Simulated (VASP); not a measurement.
# LaAgSb2: electronic free energy of the static lattice less the lowest against volume, fitted and tested on a withheld row

System: LaAgSb2, 2 La, 2 Ag and 4 Sb in the cell, space group P4/nmm. From the study “LaAgSb2: structure and properties in VASP”.

Method: r2SCAN; plane waves and PAW (La, Ag, Sb) (VASP 6.6.1). Settings shared by all rows: PAW datasets (La, Ag, Sb), PAW release PBE 64, 5×5×2 k-mesh, ENCUT 400 eV, ISMEAR 0, SIGMA 0.05 eV. Spin-orbit coupling is left out, and with elements this heavy it would split and shift bands near the Fermi level. The k-sampling is coarse for a metal, so the Fermi level, pressures and the shape of the cell carry errors. On so coarse a mesh, imaginary modes of a metal may be numerical noise or a true instability. No search among competing phases was made, and a listed structure need not be the one stable at ambient conditions. All values are for a static lattice at zero temperature.

Each row is one run; the cell is scaled evenly and the fractional positions agree within 0.0002.

Computed values, one withheld:

| volume (Å³/atom) | electronic free energy of the static lattice less the lowest (meV/atom) |
| --- | --- |
| 25.256 | 24.02 |
| 25.794 | ? |
| 26.331 | 2.65 |
| 26.869 | 0.00 |
| 27.406 | 1.94 |
| 27.943 | 8.01 |
| 28.481 | 17.88 |

What electronic free energy of the static lattice less the lowest should the row at volume = 25.794 Å³/atom hold? Fit a suitable law to the other rows.

**Law.** Energy against volume follows the Birch–Murnaghan form, which is a polynomial in the Eulerian strain: third order, a cubic in t = (V/26.869)^(−2/3) − 1. In symbols, E = c0 + c1 t + c2 t² + c3 t³, with electronic free energy of the static lattice less the lowest in meV/atom.

**Fit.** Least squares on 6 rows gives c0 = -0.013556, c1 = 20.8619, c2 = 12951.5 and c3 = 2109.23.

| volume (Å³/atom) | t | computed | fit | computed − fit |
| --- | --- | --- | --- | --- |
| 25.256 | 0.042137 | 24.02 | 24.019 | 0.001 |
| 26.331 | 0.013575 | 2.65 | 2.662 | -0.012 |
| 26.869 | 0 | 0.00 | -0.014 | 0.014 |
| 27.406 | -0.013106 | 1.94 | 1.933 | 0.007 |
| 27.943 | -0.025791 | 8.01 | 8.027 | -0.017 |
| 28.481 | -0.038098 | 17.88 | 17.874 | 0.006 |

The slope vanishes at t = -8.06e-4, so the minimum lies at V = 26.869 × (1 + t)^(−3/2) = 26.9 Å³/atom. There B = V d²E/dV² = (4/9)(1 + t)² (d²E/dt²) / V = 68.4 GPa.

Shape and fractional positions are held, so this modulus can lie above that of a cell free to relax.

**Prediction.** At volume = 25.794 Å³/atom, t = 0.027595, so the law predicts 10.469 meV/atom. The computed value is 10.42 meV/atom, 0.049 below the prediction. The row lies between fitted rows, so this is an interpolation. The miss is 4.5 times the rms residual of the fit, 0.011.

Measured cost of this study's runs, whether or not they are used above (VASP, SCF, r2SCAN, LaAgSb2, 8 atoms, k-mesh 5×5×2, cutoff 400 eV): 7 runs, 68 s to 2.6 min each, on 4 MPI ranks of Intel Xeon Platinum 8488C (Sapphire Rapids), shared host.

[Hosts, paths, dates, database ids (printed as entryN), source tags and the programs' standing remarks are cut or masked in the printed files.]

[A measured line is paired with the nearest computed mode of its activity, which favours agreement.]

[In band tables of VASP the shares of atoms and orbitals are scaled to a sum of 1 inside the atoms' spheres.]
